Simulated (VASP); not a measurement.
## A VASP study of YSi2Ru2 (LDA): structure first, properties next

How well does LDA reproduce what experiment finds for YSi2Ru2? The cell is relaxed first, and properties follow on it. The steps: full relaxation (LDA), second relaxation, density, ELF and potential (LDA), band structure (LDA), density of states (LDA), band structure (LDA + SOC), vibrations at Γ (LDA) and a single point (LDA), changed input. The start is a cell from a database of measured crystal structures.

Method: LDA; plane waves and PAW (Y_sv, Si, Ru_pv), in the first sound run; inputs show where later runs differ, in VASP 6.6.1.

The experiments to compare with:

For YRu2Si2, ThCr2Si2-type body-centered tetragonal (bulk crystal), “Revealing the intrinsic electronic structure and complex fermiology of YRu2Si2 using angle-resolved photoemission spectroscopy” (2023, arxiv:2304.07871) quotes earlier work: lattice constant a (a = b, conventional cell) 4.158 ± 0.0006 Å [Literature value from cited reference; measurement temperature not stated]; lattice constant c (c, conventional cell) 9.546 ± 0.002 Å [Literature value from cited reference; measurement temperature not stated].

The database entry behind the starting cell has ideal inner coordinates that were not refined, so it need not match the best structure at ambient conditions.

### 1. Starting point

Before any relaxation, the start is as follows. It takes space group I4/mmm (No. 139, tetragonal). The conventional cell has a = 4.156 Å, b = 4.156 Å, c = 9.537 Å, α = 90.00°, β = 90.00°, γ = 90.00°. Nearest to Y lie 8 Ru at 3.16 Å and 10 Si at 3.17 to 3.58 Å. Nearest to Si lie 1 Si at 2.38 Å and 4 Ru at 2.40 Å and 5 Y at 3.17 to 3.58 Å. Nearest to Ru lie 4 Si at 2.40 Å and 4 Ru at 2.94 Å and 4 Y at 3.16 Å. Farther neighbours are not listed.

Coordinates:

```xyz
5
Lattice="-4.1557 0.0000 0.0000 0.0000 4.1557 0.0000 2.0779 -2.0779 -4.7686" Properties=species:S:1:pos:R:3 pbc="T T T"
Y     0.0000    0.0000    0.0000
Si   -2.0779    2.0779   -1.1921
Si    0.0000    0.0000   -3.5764
Ru   -2.0779    0.0000   -2.3843
Ru    0.0000    2.0779   -2.3843
```

### 2. Full relaxation (LDA)

The start need not lie at this functional's minimum. ISIF = 3 frees volume, shape and positions, and EDIFFG sets the threshold on forces and stress at which the search stops. LDA, the lowest rung, knows the local density alone.

INCAR

```
SYSTEM = YSi2Ru2
PREC = Accurate
ENCUT = 400
EDIFF = 1E-06
NELM = 100
ISMEAR = 1
SIGMA = 0.2
LREAL = .FALSE.
ALGO = Normal
GGA = CA
NBANDS = 29
LASPH = .TRUE.
LORBIT = 11
LWAVE = .FALSE.
LCHARG = .FALSE.
KPAR = 4
IBRION = 2
NSW = 60
ISIF = 3
EDIFFG = -0.01
```

POSCAR

```
YSi2Ru2
1.0
   -4.1557000000      0.0000000000      0.0000000000
    0.0000000000      4.1557000000      0.0000000000
    2.0778500000     -2.0778500000     -4.7685500000
Y Si Ru
1 2 2
Direct
    0.0000000000      0.0000000000      0.0000000000
    0.6250000000      0.6250000000      0.2500000000
    0.3750000000      0.3750000000      0.7500000000
    0.7500000000      0.2500000000      0.5000000000
    0.2500000000      0.7500000000      0.5000000000
```

KPOINTS

```
Automatic mesh
0
Gamma
6 6 6
0 0 0
```

PAW data sets: Y_sv, Si and Ru_pv (LDA family, release 64).

On the command line:

```sh
> mpirun -np 4 vasp_std
```

Log:

```text
[banner, memory and clock lines left out]
running    4 mpi-ranks, on    1 nodes
 distrk:  each k-point on    1 cores,    4 groups
 distr:  one band on    1 cores,    1 groups

 POSCAR found type information on POSCAR Y SiRu
 POSCAR found :  3 types and       5 ions
 LDA part: xc-table for (Slater(with rela. corr.)+CA(PZ))
 , standard interpolation
 POSCAR, INCAR and KPOINTS ok, starting setup
 FFT: planning ... GRIDC
 FFT: planning ... GRID_SOFT
 FFT: planning ... GRID
 WAVECAR not read
 entering main loop
       N       E                     dE             d eps       ncg     rms          rms(c)
DAV:   1     0.336315248834E+03    0.33632E+03   -0.22675E+04  1812   0.131E+03
DAV:   2    -0.319701986184E+02   -0.36829E+03   -0.35562E+03  1912   0.391E+02
DAV:   3    -0.467933784539E+02   -0.14823E+02   -0.14317E+02  2320   0.703E+01
DAV:   4    -0.472405204596E+02   -0.44714E+00   -0.44634E+00  2603   0.101E+01
DAV:   5    -0.472463386708E+02   -0.58182E-02   -0.58173E-02  2229   0.120E+00    0.333E+01
DAV:   6    -0.452731044065E+02    0.19732E+01   -0.79198E+00  1963   0.176E+01    0.188E+01
DAV:   7    -0.451444796907E+02    0.12862E+00   -0.41770E+00  2633   0.110E+01    0.162E+01
DAV:   8    -0.448298651157E+02    0.31461E+00   -0.18004E+00  2084   0.837E+00    0.544E+00
DAV:   9    -0.448229775743E+02    0.68875E-02   -0.14423E-01  2033   0.208E+00    0.105E+00
DAV:  10    -0.448224479687E+02    0.52961E-03   -0.51771E-03  2086   0.457E-01    0.250E-01
DAV:  11    -0.448224267483E+02    0.21220E-04   -0.81940E-04  2096   0.199E-01    0.122E-01
DAV:  12    -0.448223940910E+02    0.32657E-04   -0.21571E-04  2102   0.998E-02    0.307E-02
DAV:  13    -0.448223930355E+02    0.10555E-05   -0.19772E-05  2276   0.254E-02    0.150E-02
DAV:  14    -0.448223931526E+02   -0.11717E-06   -0.88389E-07  1278   0.603E-03
   1 F= -.44822393E+02 E0= -.44826213E+02  d E =-.448224E+02
 curvature:   0.00 expect dE= 0.000E+00 dE for cont linesearch  0.000E+00
 trial: gam= 0.00000 g(F)=  0.159E+00 g(S)=  0.466E+00 ort = 0.000E+00 (trialstep = 0.100E+01)
 search vector abs. value=  0.625E+00
 bond charge predicted
       N       E                     dE             d eps       ncg     rms          rms(c)
DAV:   1    -0.546554806456E+02   -0.98331E+01   -0.18727E+02  1755   0.118E+02    0.419E+01
DAV:   2    -0.477073516087E+02    0.69481E+01   -0.83462E+01  1893   0.627E+01    0.176E+01
DAV:   3    -0.447650252486E+02    0.29423E+01   -0.13717E+01  2059   0.251E+01    0.493E+00
DAV:   4    -0.445384436971E+02    0.22658E+00   -0.14895E+00  2554   0.686E+00    0.470E+00
DAV:   5    -0.445516746680E+02   -0.13231E-01   -0.10206E-01  2591   0.156E+00    0.356E+00
DAV:   6    -0.445722251822E+02   -0.20551E-01   -0.13279E-01  2950   0.135E+00    0.840E-01
DAV:   7    -0.445729936546E+02   -0.76847E-03   -0.73208E-03  1967   0.505E-01    0.548E-01
DAV:   8    -0.445738171851E+02   -0.82353E-03   -0.54097E-03  2715   0.328E-01    0.120E-01
DAV:   9    -0.445737571108E+02    0.60074E-04   -0.51906E-04  2033   0.138E-01    0.853E-02
DAV:  10    -0.445737513459E+02    0.57650E-05   -0.79479E-05  2422   0.440E-02    0.134E-02
DAV:  11    -0.445737515810E+02   -0.23512E-06   -0.46034E-06  2163   0.108E-02
   2 F= -.44573752E+02 E0= -.44576685E+02  d E =0.248642E+00
[...]
3 F= -.44944589E+02 E0= -.44948271E+02  d E =-.122196E+00
[...]
4 F= -.44944674E+02 E0= -.44948347E+02  d E =-.122281E+00
[...]
5 F= -.44960214E+02 E0= -.44963830E+02  d E =-.155394E-01
[...]
6 F= -.44961010E+02 E0= -.44964636E+02  d E =-.163360E-01
[...]
7 F= -.44962254E+02 E0= -.44965838E+02  d E =-.124382E-02
[...]
8 F= -.44962373E+02 E0= -.44965915E+02  d E =-.136301E-02
 curvature:  -0.69 expect dE=-0.640E-04 dE for cont linesearch -0.224E-04
 ZBRENT: interpolating
 opt :   1.4046  next Energy=   -44.962397 (dE=-0.139E-02)
 bond charge predicted
       N       E                     dE             d eps       ncg     rms          rms(c)
DAV:   1    -0.449626627619E+02   -0.28928E-03   -0.92222E-03  1756   0.638E-01    0.103E-01
DAV:   2    -0.449624666295E+02    0.19613E-03   -0.52605E-04  1999   0.165E-01    0.584E-02
DAV:   3    -0.449624200295E+02    0.46600E-04   -0.19241E-04  1987   0.105E-01    0.279E-02
DAV:   4    -0.449624033060E+02    0.16724E-04   -0.54452E-05  2167   0.480E-02    0.908E-03
DAV:   5    -0.449624033079E+02   -0.18972E-08   -0.29351E-06  1689   0.105E-02
   9 F= -.44962403E+02 E0= -.44965957E+02  d E =-.139316E-02
 curvature:  -0.72 expect dE=-0.342E-04 dE for cont linesearch -0.113E-05
 trial: gam= 0.05598 g(F)=  0.698E-05 g(S)=  0.404E-04 ort =-0.582E-04 (trialstep = 0.102E+01)
 search vector abs. value=  0.476E-04
 reached required accuracy - stopping structural energy minimisation
```

The job ended after 95 s (4 MPI ranks of Intel Xeon Platinum 8259CL at 2.50GHz (Skylake/Cascade Lake), shared host; peak memory 0.84 GiB).

Lines that name or quote the potential files are left out of all logs, and their timing lines are given in words.

Parts of OUTCAR (step 2):

```text
ion  position               nearest neighbor table
   1  0.000  0.000  0.000-   4 3.16   5 3.16   4 3.16   5 3.16   4 3.16   5 3.16   4 3.16   5 3.16
                             2 3.17   2 3.17   2 3.17   3 3.17   3 3.17   3 3.17   2 3.17   3 3.17
   2  0.625  0.625  0.250-   3 2.38   4 2.40   4 2.40   5 2.40   5 2.40   1 3.17   1 3.17   1 3.17
                             1 3.17   1 3.58
   3  0.375  0.375  0.750-   2 2.38   4 2.40   5 2.40   5 2.40   4 2.40   1 3.17   1 3.17   1 3.17
                             1 3.17   1 3.58
   4  0.750  0.250  0.500-   3 2.40   2 2.40   3 2.40   2 2.40   5 2.94   5 2.94   5 2.94   5 2.94
                             1 3.16   1 3.16   1 3.16   1 3.16
   5  0.250  0.750  0.500-   3 2.40   2 2.40   3 2.40   2 2.40   4 2.94   4 2.94   4 2.94   4 2.94
                             1 3.16   1 3.16   1 3.16   1 3.16

  LATTYP: Found a body centered tetragonal cell.
 ALAT       =     4.1557000000
 C/A-ratio  =     2.2949442934

 Subroutine GETGRP returns: Found 16 space group operations
 (whereof 16 operations were pure point group operations)

The static configuration has the point symmetry D_4h.

 Found     30 irreducible k-points:

   k-points           NKPTS =     30   k-points in BZ     NKDIM =     30   number of bands    NBANDS=     29

   dimension x,y,z NGX =    28 NGY =   28 NGZ =   40
   dimension x,y,z NGXF=    56 NGYF=   56 NGZF=   80

   ENCUT  =  400.0 eV  29.40 Ry    5.42 a.u.   6.78  6.78  9.13*2*pi/ulx,y,z

   NELECT =      47.0000    total number of electrons

 k-points in reciprocal lattice and weights: Automatic mesh
   0.00000000  0.00000000  0.00000000       0.005
   0.16666667  0.00000000 -0.00000000       0.037
   0.33333333  0.00000000  0.00000000       0.037
   0.50000000  0.00000000 -0.00000000       0.019
   0.16666667  0.16666667 -0.00000000       0.037
   0.33333333  0.16666667  0.00000000       0.074
   0.50000000  0.16666667 -0.00000000       0.074
  -0.33333333  0.16666667 -0.00000000       0.074
  -0.16666667  0.16666667  0.00000000       0.019
[...]
0.16666667  0.16666667  0.33333333       0.019
   0.00000000  0.00000000  0.50000000       0.005

 average (electrostatic) potential at core
       1 -31.2733       2 -81.4339       3 -81.4339       4 -70.4233       5 -70.4233

 E-fermi :   8.8044

 k-point     1 :       0.0000    0.0000    0.0000
  band No.  band energies     occupation
    ...
     21       8.2946      2.00185
     22       8.4085      2.01708
     23       8.4085      2.01708
     24       8.5483      2.07003
     25       8.8448      0.66612
     26      10.3317     -0.00000
     27      11.8669     -0.00000
     28      12.1491     -0.00000
     29      12.1491     -0.00000

 k-point     2 :       0.1667    0.0000   -0.0000
  band No.  band energies     occupation
    ...
     20       7.7999      2.00000
     21       8.0859      2.00000
     22       8.2215      2.00030
     23       8.3511      2.00616
     24       8.4901      2.04876
     25       9.1296     -0.04373
     26      10.4614     -0.00000
     27      10.9882     -0.00000
     28      11.5986     -0.00000
     29      13.6113      0.00000

 k-point     3 :       0.3333    0.0000    0.0000
  band No.  band energies     occupation
    ...
     20       7.3114      2.00000
     21       7.3979      2.00000
     22       7.5019      2.00000
     23       8.0244      2.00000
     24       8.5668      2.07049
     25       9.9204     -0.00000
     26      10.3800     -0.00000
     27      11.6401     -0.00000
     28      11.7480     -0.00000
     29      13.5170      0.00000

  Total       -0.0443080     -0.0443080     -0.0160421      0.0000000      0.0000000      0.0000000
  in kB       -0.8916210     -0.8916210     -0.3228187      0.0000000      0.0000000      0.0000000
  external PRESSURE =      -0.7020202 kB  Pullay stress =       0.0000000 kB

  energy-cutoff  :      400.00
  volume of cell :       79.62
      direct lattice vectors                 reciprocal lattice vectors
    -4.109865680  0.000000000 -0.000000000    -0.243316954  0.000000000 -0.106074952
     0.000000000  4.109865680  0.000000000     0.000000000  0.243316954 -0.106074952
     2.054932840 -2.054932840 -4.713648155     0.000000000  0.000000000 -0.212149903

 POSITION                                       TOTAL-FORCE (eV/Angst)
 -----------------------------------------------------------------------------------
      0.00000      0.00000      0.00000        -0.000000     -0.000000      0.000000
     -2.05493      2.05493     -1.23324        -0.000000      0.000000     -0.008507
      0.00000      0.00000     -3.48040         0.000000     -0.000000      0.008507
     -2.05493      0.00000     -2.35682         0.000000      0.000000      0.000000
      0.00000      2.05493     -2.35682         0.000000     -0.000000      0.000000
 -----------------------------------------------------------------------------------
    total drift:                                0.000000      0.000000     -0.000000

  FREE ENERGIE OF THE ION-ELECTRON SYSTEM (eV)
  ---------------------------------------------------
  free  energy   TOTEN  =       -44.9624033079 eV

  energy  without entropy=      -44.9730652141  energy(sigma->0) =      -44.96595728

 reached required accuracy - stopping structural energy minimisation

 total charge
# of ion       s       p       d       f       tot
--------------------------------------------------
    1        2.195   6.391   0.992   0.046   9.625
    2        0.767   0.959   0.000   0.000   1.726
    3        0.767   0.959   0.000   0.000   1.726
    4        0.372   6.300   6.254   0.000  12.926
    5        0.372   6.300   6.254   0.000  12.926
--------------------------------------------------
tot          4.475  20.908  13.500   0.046  38.930

[... 3 further parts left out ...]
```

This run has no spin polarisation. Its electron count is odd, so without a moment it is a metal by construction. The k-mesh is coarse for a metal. The run keeps the 16 symmetry operations of its start, so it cannot find a distortion of lower symmetry.

Relaxation path:

| step | energy less that of the first step (eV) | largest force (eV/Å) | pressure (GPa) | volume (Å³) |
| --- | --- | --- | --- | --- |
| 1 | 0.0000 | 1.2830 | -7.68 | 82.35 |
| 2 | 0.2486 | 1.1377 | 20.05 | 73.29 |
| 3 | -0.1222 | 0.5019 | 0.79 | 78.86 |
| 4 | -0.1223 | 0.4805 | 1.03 | 78.78 |
| 5 | -0.1378 | 0.1081 | 0.17 | 79.44 |
| 6 | -0.1386 | 0.0141 | -0.05 | 79.63 |
| 7 | -0.1399 | 0.0102 | -0.07 | 79.62 |
| 8 | -0.1400 | 0.0074 | -0.08 | 79.62 |
| 9 | -0.1400 | 0.0085 | -0.07 | 79.62 |

| conventional cell, symmetrised | before | after | change |
| --- | --- | --- | --- |
| a (Å) | 4.156 | 4.110 | -1.1 % |
| b (Å) | 4.156 | 4.110 | -1.1 % |
| c (Å) | 9.537 | 9.427 | -1.2 % |
| volume (Å³/atom) | 16.47 | 15.92 | -3.3 % |

The atoms that moved most (Å, as changes of fractional coordinates times the final cell):

| atom | dx | dy | dz | length |
| --- | --- | --- | --- | --- |
| Si3 | 0.000 | 0.000 | 0.055 | 0.055 |
| Si2 | 0.000 | 0.000 | -0.055 | 0.055 |

Final coordinates:

```
Y Si Ru
1.0
    -4.10987    0.00000    0.00000
     0.00000    4.10987    0.00000
     2.05493   -2.05493   -4.71365
Y Si Ru
1 2 2
Direct
  0.00000 0.00000 0.00000
  0.63082 0.63082 0.26163
  0.36918 0.36918 0.73837
  0.75000 0.25000 0.50000
  0.25000 0.75000 0.50000
```

This step gave:

```yaml
electrons: 47
bands: 29
irreducible_k_points: 30
symmetry_operations: 16
free_energy_toten: -44.96 eV
energy_at_zero_smearing: -44.97 eV
fermi_energy: 8.804 eV
pressure: -0.07020 GPa
metallic: yes
scf_cycles_over_all_ionic_steps: 76
```

It ends with a largest force of 0.009 eV/Å and a pressure of -0.07 GPa. The volume lies -3.3 % from that of the database's start, which holds the thermal and zero-point expansion of its experiment. LDA is known to overbind.

[end of part 1 of 6]

[Lines on the potential files, build, host, timing and source positions are cut from VASP's logs without a mark.]

[Logs are printed without paths, hosts, clocks, repeated set-up lines and the standing remarks that a program may print on its own settings, such as how far it seeks lower states.]

[Hosts, paths, dates, database ids (printed as entryN), source tags and the programs' standing remarks are cut or masked in the printed files.]

[A measured line is paired with the nearest computed mode of its activity, which favours agreement.]

[In band tables of VASP the shares of atoms and orbitals are scaled to a sum of 1 inside the atoms' spheres.]
